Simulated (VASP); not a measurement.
A run of VASP 6.6.1:

The input POSCAR:

```
ZrSnTe
1.0
    4.0970792600      0.0000000000      0.0000000000
    0.0000000000      4.0970792600      0.0000000000
    0.0000000000      0.0000000000      8.7858365800
Te Sn Zr
2 2 2
Direct
    0.0000000000      0.5000000000      0.3805865400
    0.5000000000      0.0000000000      0.6194134600
    0.5000000000      0.5000000000      0.0000000000
    0.0000000000      0.0000000000      0.0000000000
    0.0000000000      0.5000000000      0.7364346300
    0.5000000000      0.0000000000      0.2635653700
```

File INCAR.step1:

```
SYSTEM = ZrSnTe
ALGO = Normal
EDIFF = 1E-6
ENCUT = 520
GGA = PE
ISIF = 2
ISMEAR = -1
LASPH = .TRUE.
LCHARG = .TRUE.
LMAXMIX = 4
LREAL = .FALSE.
LWAVE = .FALSE.
NBANDS = 41
NELM = 80
PREC = Accurate
SIGMA = 0.05
```

Contents of KPOINTS.step1:

```
k-points
0
G
  5 5 3
  0 0 0
```

INCAR.step2

```
SYSTEM = ZrSnTe
ALGO = Normal
EDIFF = 1E-6
ENCUT = 520
GGA = PE
ICHARG = 11
ISIF = 2
ISMEAR = 0
LASPH = .TRUE.
LCHARG = .FALSE.
LMAXMIX = 4
LREAL = .FALSE.
LWAVE = .FALSE.
NBANDS = 41
NELM = 80
PREC = Accurate
SIGMA = 0.05
```

The input KPOINTS.step2:

```
path GXMGZRAZ,XR,MA
10
line-mode
reciprocal
 0.0000000000  0.0000000000  0.0000000000  G
 0.0000000000  0.5000000000  0.0000000000  X

 0.0000000000  0.5000000000  0.0000000000  X
 0.5000000000  0.5000000000  0.0000000000  M

 0.5000000000  0.5000000000  0.0000000000  M
 0.0000000000  0.0000000000  0.0000000000  G

 0.0000000000  0.0000000000  0.0000000000  G
 0.0000000000  0.0000000000  0.5000000000  Z

 0.0000000000  0.0000000000  0.5000000000  Z
 0.0000000000  0.5000000000  0.5000000000  R

 0.0000000000  0.5000000000  0.5000000000  R
 0.5000000000  0.5000000000  0.5000000000  A

 0.5000000000  0.5000000000  0.5000000000  A
 0.0000000000  0.0000000000  0.5000000000  Z

 0.0000000000  0.5000000000  0.0000000000  X
 0.0000000000  0.5000000000  0.5000000000  R

 0.5000000000  0.5000000000  0.0000000000  M
 0.5000000000  0.5000000000  0.5000000000  A
```

Potentials or basis: VASP PAW PBE potentials, release 64 (Te, Sn_d, Zr_sv).

Command:

```console
$ cat potpaw_PBE.64/Te/POTCAR potpaw_PBE.64/Sn_d/POTCAR potpaw_PBE.64/Zr_sv/POTCAR > POTCAR
$ cp INCAR.step1 INCAR
$ cp KPOINTS.step1 KPOINTS
$ mpirun -np 1 vasp_std > vasp.out
$ cp INCAR.step2 INCAR
$ cp KPOINTS.step2 KPOINTS
$ mpirun -np 1 vasp_std > vasp.out
```

Hardware: 1 thread of Intel(R) Xeon(R) Platinum 8375C CPU @ 2.90GHz (Ice Lake), on a shared host.

Q: Estimate the wall time of this run.

A: Wall time 6.5 min on 1 thread of Intel(R) Xeon(R) Platinum 8375C CPU @ 2.90GHz (Ice Lake), on a shared host, peak memory 0.57 GiB. Counts: scf iterations 9, k points 90.
